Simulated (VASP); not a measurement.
# Li3ClO (Pm-3m) in VASP: further runs

The runs below take Li3ClO through single point, with LDA, PBEsol+D3(BJ).

All numbers are computed with VASP 6.6.1; they aren't measurements. Logs are shortened: lines on timing, memory, paths and dates and some standing lists are left out, and cuts for length are marked.

### Step 1. The cell of the first run

The structure is cubic, space group Pm-3m (No. 221). Conventional cell: a = 3.770 Å, b = 3.770 Å, c = 3.770 Å, α = 90.00°, β = 90.00°, γ = 90.00°. Within 2.5 Å of Li (site symmetry 4/mmm) lie 2 O at 1.89 Å. Cl (site symmetry m-3m) has 12 Li at 2.67 Å and 8 O at 3.27 Å within 3.5 Å. O (site symmetry m-3m) has 6 Li at 1.89 Å within 2.5 Å.

### Step 2. Single point, LDA

File INCAR:

```
SYSTEM = Li3ClO
ALGO = Normal ; EDIFF = 1E-6
ENCUT = 520 ; ISIF = 2
ISMEAR = 0 ; LASPH = .TRUE.
LCHARG = .TRUE. ; LELF = .TRUE.
LREAL = .FALSE. ; LVHAR = .TRUE.
LWAVE = .FALSE. ; NBANDS = 19
NELM = 80 ; PREC = Accurate
SIGMA = 0.01
```

File KPOINTS:

```
k-points
0
G
  6 6 6
  0 0 0
```

File POSCAR:

```
Li3ClO
1.0
    3.7704161973      0.0000000000      0.0000000000
    0.0000000000      3.7704161973      0.0000000000
    0.0000000000      0.0000000000      3.7704161973
Li Cl O
3 1 1
Direct
    0.0000000000      0.5000000000      0.5000000000
    0.5000000000      0.0000000000      0.5000000000
    0.5000000000      0.5000000000      0.0000000000
    0.0000000000      0.0000000000      0.0000000000
    0.5000000000      0.5000000000      0.5000000000
```

Potentials or basis: VASP PAW LDA potentials, release 64 (Li_sv, Cl, O).

Run with:

```
cat potpaw_LDA.64/Li_sv/POTCAR potpaw_LDA.64/Cl/POTCAR potpaw_LDA.64/O/POTCAR > POTCAR
mpirun -np 1 vasp_std > vasp.out
```

OUTCAR:

```text
SYSTEM = Li3ClO
   EDIFF = 1E-6
   ENCUT = 520
   ISIF = 2
   ISMEAR = 0
   LASPH = .TRUE.
   LREAL = .FALSE.
   NELM = 80
   PREC = Accurate

 ion  position               nearest neighbor table
   1  0.000  0.500  0.500-   5 1.89   5 1.89
   2  0.500  0.000  0.500-   5 1.89   5 1.89
   3  0.500  0.500  0.000-   5 1.89   5 1.89
   4  0.000  0.000  0.000-
   5  0.500  0.500  0.500-   1 1.89   2 1.89   3 1.89   3 1.89   2 1.89   1 1.89

  LATTYP: Found a simple cubic cell.
 ALAT       =     3.7704161973

  Lattice vectors:

 A1 = (   3.7704161973,   0.0000000000,   0.0000000000)
 A2 = (   0.0000000000,   3.7704161973,   0.0000000000)
 A3 = (   0.0000000000,   0.0000000000,   3.7704161973)

Analysis of symmetry for initial positions (statically):
=====================================================================
 Subroutine PRICEL returns:
 Original cell was already a primitive cell.

 Routine SETGRP: Setting up the symmetry group for a
 simple cubic supercell.

 Subroutine GETGRP returns: Found 48 space group operations
 (whereof 48 operations were pure point group operations)
 out of a pool of 48 trial point group operations.

The static configuration has the point symmetry O_h .

Analysis of symmetry for dynamics (positions and initial velocities):
=====================================================================
 Subroutine PRICEL returns:
 Original cell was already a primitive cell.

 Routine SETGRP: Setting up the symmetry group for a
 simple cubic supercell.

 Subroutine GETGRP returns: Found 48 space group operations
 (whereof 48 operations were pure point group operations)
 out of a pool of 48 trial point group operations.

The dynamic configuration has the point symmetry O_h .

 Subroutine INISYM returns: Found 48 space group operations
 (whereof 48 operations are pure point group operations),
 and found     1 'primitive' translations

----------------------------------------------------------------------------------------

                                     Primitive cell

  volume of cell :      53.6004

  direct lattice vectors                    reciprocal lattice vectors
     3.770416197  0.000000000  0.000000000     0.265222710  0.000000000  0.000000000
     0.000000000  3.770416197  0.000000000     0.000000000  0.265222710  0.000000000
     0.000000000  0.000000000  3.770416197     0.000000000  0.000000000  0.265222710

  length of vectors
     3.770416197  3.770416197  3.770416197     0.265222710  0.265222710  0.265222710

  position of ions in fractional coordinates (direct lattice)
     0.000000000  0.500000000  0.500000000
     0.500000000  0.000000000  0.500000000
     0.500000000  0.500000000  0.000000000
     0.000000000  0.000000000  0.000000000
     0.500000000  0.500000000  0.500000000

  ion indices of the primitive-cell ions
   primitive index   ion index
                 1           1
                 2           2
                 3           3
                 4           4
                 5           5

----------------------------------------------------------------------------------------

 KPOINTS: k-points

Automatic generation of k-mesh.
 Grid dimensions read from file:
 generate k-points for:    6    6    6

 Generating k-lattice:

  Cartesian coordinates                     Fractional coordinates (reciprocal lattice)
     0.044203785  0.000000000  0.000000000     0.166666667  0.000000000  0.000000000
     0.000000000  0.044203785  0.000000000     0.000000000  0.166666667  0.000000000
     0.000000000  0.000000000  0.044203785     0.000000000  0.000000000  0.166666667

  Length of vectors
     0.044203785  0.044203785  0.044203785

  Shift w.r.t. Gamma in fractional coordinates (k-lattice)
     0.000000000  0.000000000  0.000000000

 Subroutine IBZKPT returns following result:
 ===========================================

 Found     20 irreducible k-points:

 Following reciprocal coordinates:
            Coordinates               Weight
  0.000000  0.000000  0.000000      1.000000
  0.166667  0.000000  0.000000      6.000000
  0.333333  0.000000  0.000000      6.000000
  0.500000  0.000000  0.000000      3.000000
  0.166667  0.166667  0.000000     12.000000
  0.333333  0.166667  0.000000     24.000000
[... 12 lines left out ...]
  0.500000  0.500000  0.333333      6.000000
  0.500000  0.500000  0.500000      1.000000
   k-points           NKPTS =     20   k-points in BZ     NKDIM =     20   number of bands    NBANDS=     19
   number of dos      NEDOS =    301   number of ions     NIONS =      5
   total plane-waves  NPLWV =  21952
   dimension x,y,z NGX =    28 NGY =   28 NGZ =   28
   dimension x,y,z NGXF=    56 NGYF=   56 NGZF=   56
   ions per type =               3   1   1
   NGX,Y,Z   is equivalent  to a cutoff of  12.35, 12.35, 12.35 a.u.
   NGXF,Y,Z  is equivalent  to a cutoff of  24.69, 24.69, 24.69 a.u.
 SYSTEM =  Li3ClO
   PREC   = accura    normal or accurate (medium, high low for compatibility)
   ISTART =      0    job   : 0-new  1-cont  2-samecut
   ICHARG =      2    charge: 1-file 2-atom 10-const
   ISPIN  =      1    spin polarized calculation?
   LNONCOLLINEAR =      F non collinear calculations
   LSORBIT =      F    spin-orbit coupling
   LASPH  =      T    aspherical Exc in radial PAW
   ENCUT  =  520.0 eV  38.22 Ry    6.18 a.u.   7.01  7.01  7.01*2*pi/ulx,y,z
   NELM   =     80;   NELMIN=  2; NELMDL= -5     # of ELM steps
   EDIFF  = 0.1E-05   stopping-criterion for ELM
   LREAL  =      F    real-space projection
   EDIFFG = 0.1E-04   stopping-criterion for IOM
   NSW    =      0    number of steps for IOM
   IBRION =     -1    ionic relax: 0-MD 1-quasi-New 2-CG
   NFREE  =      0    steps in history (QN), initial steepest desc. (CG)
   ISIF   =      2    stress and relaxation
   ISYM   =      2    0-nonsym 1-usesym 2-fastsym
   POTIM  = 0.5000    time-step for ionic-motion
   TEBEG  =    0.0;   TEEND  =   0.0 temperature during run
   PSTRESS=    0.0 pullay stress
   NELECT =      22.0000    total number of electrons
   NUPDOWN=      -1.0000    fix difference up-down
   EMIN   =  10.00;   EMAX   =-10.00  energy-range for DOS
   EFERMI =   0.00;   METHOD = LEGACY
   ISMEAR =     0;   SIGMA  =   0.01  broadening in eV -4-tet -1-fermi 0-gaus
   EFERMI_NEDOS =   21; number of points for ismear=-14 and -15
   IALGO  =     38    algorithm
   IMIX   =      4    mixing-type and parameters
     AMIX     =   0.40;   BMIX     =  1.00
     AMIX_MAG =   1.60;   BMIX_MAG =  1.00
  volume/ion in A,a.u.               =      10.72        72.34
  Fermi-wavevector in a.u.,A,eV,Ry     =   1.216633  2.299104 20.139303  1.480197
  Thomas-Fermi vector in A             =   2.351981
   LORBIT       =      0    0 simple, 1 ext, 2 COOP (PROOUT), +10 PAW based schemes
   GGA     = CA    functional components
   LHFCALC =     F    Hartree Fock is set to
   AEXX    =    0.0000 exact exchange contribution
   IVDW    =     0    specifies the selected vdW correction
   LEPSILON=     F    determine dielectric tensor
   LRPA    =     F    only Hartree local field effects (RPA)
 non-spin polarized calculation
 Gauss-broadening in eV      SIGMA  =   0.01
  energy-cutoff  :      520.00
  volume of cell :       53.60
 maximum number of plane-waves:      1472
   NGX = 15   NGY = 15   NGZ = 15

 number of electron      21.9999973 magnetization

 Free energy of the ion-electron system (eV)
  ---------------------------------------------------
  ext. energy  EPLUGINS =         0.00000000
  ---------------------------------------------------
  free energy    TOTEN  =       -23.73654314 eV

  energy without entropy =      -23.73654314  energy(sigma->0) =      -23.73654314

 E-fermi :   2.3757     XC(G=0): -10.0125

 val. band max:        2.2977163508   @ k =   0.5000   0.5000   0.0000
 cond. band min:       6.9917758564   @ k =   0.5000   0.5000   0.0000
 fundamental gap:      4.6940595056
 Fermi energy:         2.3757109929

 k-point     1 :       0.0000    0.0000    0.0000
  band No.  band energies     occupation
      1     -40.0068      2.00000
      2     -39.8958      2.00000
      3     -39.8958      2.00000
      4     -12.8855      2.00000
      5     -11.7821      2.00000
      6      -0.9714      2.00000
[... 11 lines left out ...]
     18      14.6566      0.00000
     19      14.6566      0.00000

 k-point     2 :       0.1667    0.0000    0.0000
  band No.  band energies     occupation
      1     -40.0000      2.00000
      2     -39.9020      2.00000
      3     -39.8957      2.00000
      4     -12.8195      2.00000
      5     -11.8668      2.00000
      6      -1.0760      2.00000
[... 11 lines left out ...]
     18      14.4167      0.00000
     19      14.4198      0.00000

 k-point     3 :       0.3333    0.0000    0.0000
  band No.  band energies     occupation
      1     -39.9826      2.00000
      2     -39.9181      2.00000
      3     -39.8955      2.00000
      4     -12.6385      2.00000
      5     -12.0831      2.00000
      6      -1.3272      2.00000
[... 11 lines left out ...]
     18      13.8318      0.00000
     19      14.4690      0.00000

 k-point     4 :       0.5000    0.0000    0.0000
  band No.  band energies     occupation
      1     -39.9690      2.00000
      2     -39.9310      2.00000
      3     -39.8953      2.00000
      4     -12.4375      2.00000
      5     -12.3008      2.00000
      6      -1.4666      2.00000
[... 319 lines left out ...]
     18      15.8624      0.00000
     19      17.2206      0.00000

 k-point    19 :       0.5000    0.5000    0.3333
  band No.  band energies     occupation
      1     -39.9300      2.00000
      2     -39.9297      2.00000
      3     -39.9297      2.00000
      4     -12.6082      2.00000
      5     -11.9891      2.00000
      6      -1.7404      2.00000
[... 11 lines left out ...]
     18      15.0355      0.00000
     19      17.6906      0.00000

 k-point    20 :       0.5000    0.5000    0.5000
  band No.  band energies     occupation
      1     -39.9296      2.00000
      2     -39.9296      2.00000
      3     -39.9296      2.00000
      4     -12.6341      2.00000
      5     -11.9391      2.00000
      6      -1.6323      2.00000
[... 11 lines left out ...]
     18      13.8718      0.00000
     19      18.1178      0.00000

------------------------ aborting loop because EDIFF is reached ----------------------------------------

  FORCE on cell =-STRESS in cart. coord.  units (eV):
  Direction    XX          YY          ZZ          XY          YZ          ZX
  --------------------------------------------------------------------------------------
  -------------------------------------------------------------------------------------
  Total       -0.0125734     -0.0125734     -0.0125734     -0.0000000      0.0000000     -0.0000000
  in kB       -0.3758332     -0.3758332     -0.3758332     -0.0000000      0.0000000     -0.0000000
  external PRESSURE =      -0.3758332 kB  Pullay stress =       0.0000000 kB

 VOLUME and BASIS-vectors are now :
 -----------------------------------------------------------------------------
  energy-cutoff  :      520.00
  volume of cell :       53.60
      direct lattice vectors                 reciprocal lattice vectors
     3.770416197  0.000000000  0.000000000     0.265222710  0.000000000  0.000000000
     0.000000000  3.770416197  0.000000000     0.000000000  0.265222710  0.000000000
     0.000000000  0.000000000  3.770416197     0.000000000  0.000000000  0.265222710

 POSITION                                       TOTAL-FORCE (eV/Angst)
 -----------------------------------------------------------------------------------
      0.00000      1.88521      1.88521         0.000000      0.000000      0.000000
      1.88521      0.00000      1.88521         0.000000      0.000000      0.000000
      1.88521      1.88521      0.00000         0.000000      0.000000      0.000000
      0.00000      0.00000      0.00000         0.000000      0.000000      0.000000
      1.88521      1.88521      1.88521         0.000000      0.000000      0.000000
 -----------------------------------------------------------------------------------
    total drift:                                0.000000      0.000000      0.000000

  FREE ENERGIE OF THE ION-ELECTRON SYSTEM (eV)
  ---------------------------------------------------
  free  energy   TOTEN  =       -23.7365431397 eV

  energy  without entropy=      -23.7365431397  energy(sigma->0) =      -23.73654314
```

Run time: 34 s. Hardware: 1 thread of AMD EPYC 7R13, shared host; peak memory 0.11 GiB.

Results:

```
Free energy            : -23.7365 eV
Band gap on the k mesh : 4.69 eV, direct
```

Levels at points of the mesh, in eV from the valence-band top:
```tsv
k point	band 9	band 10	band 11	band 12	band 13	band 14
(0.00, 0.00, 0.00)	-0.59	-0.59	-0.59	5.30	6.95	6.95
(0.50, 0.00, 0.00)	-1.39	-1.39	-1.11	6.29	6.80	9.04
(0.50, 0.50, 0.00)	-1.14	0.00	0.00	4.69	7.03	7.80
(0.50, 0.50, 0.50)	-0.86	-0.86	-0.86	9.06	9.06	9.06
```

Caveat: the cutoff is under 1.25 times the usual one of these potentials, so pressure, stress and relaxed cells hold a basis-set (Pulay) error. A k mesh can miss the band edges.

### Step 3. Single point, PBEsol+D3(BJ)

This run uses another cell than the first one, of 10.75 Å³/atom, 1.003 times its volume.

File INCAR:

```
ALGO = Normal
EDIFF = 1E-6
ENCUT = 520
GGA = PS
ISIF = 2
ISMEAR = 0
IVDW = 12
LASPH = T
LCHARG = F
LREAL = F
LWAVE = F
NBANDS = 19
NELM = 60
PREC = Accurate
SIGMA = 0.01
```

File KPOINTS:

```
k-points
0
Gamma
  6 6 6
```

POSCAR: that of step 2 with these lines changed.

```diff
@@ -2,5 +2,5 @@
 1.0
-    3.7704161973      0.0000000000      0.0000000000
-    0.0000000000      3.7704161973      0.0000000000
-    0.0000000000      0.0000000000      3.7704161973
+    3.7741126050      0.0000000000      0.0000000000
+    0.0000000000      3.7741126050      0.0000000000
+    0.0000000000      0.0000000000      3.7741126050
 Li Cl O
```

Potentials or basis: VASP PAW PBE potentials, release 64 (Li_sv, Cl, O).

Run with:

```
cat potpaw_PBE.64/Li_sv/POTCAR potpaw_PBE.64/Cl/POTCAR potpaw_PBE.64/O/POTCAR > POTCAR
mpirun -np 1 vasp_std > vasp.out
```

It took 37 s on 1 thread of AMD EPYC 7R13, shared host; peak memory 0.14 GiB.

Results (log left out):

| Property | Result |
| --- | --- |
| Free energy | -23.3436 eV |
| Band gap on the k mesh | 4.79 eV, direct |
| Dispersion energy per atom | -0.211 eV |

Levels at points of the mesh, in eV from the valence-band top:
```tsv
k point	band 9	band 10	band 11	band 12	band 13	band 14
(0.00, 0.00, 0.00)	-0.58	-0.58	-0.58	5.30	6.95	6.95
(0.50, 0.00, 0.00)	-1.33	-1.33	-1.09	6.34	6.85	9.12
(0.50, 0.50, 0.00)	-1.09	0.00	0.00	4.79	7.03	7.90
(0.50, 0.50, 0.50)	-0.85	-0.85	-0.85	9.08	9.08	9.08
```

Caveat: the cutoff is under 1.25 times the usual one of these potentials, so pressure, stress and relaxed cells hold a basis-set (Pulay) error; the PAW data sets were made with another functional, which shifts forces and pressure a little.
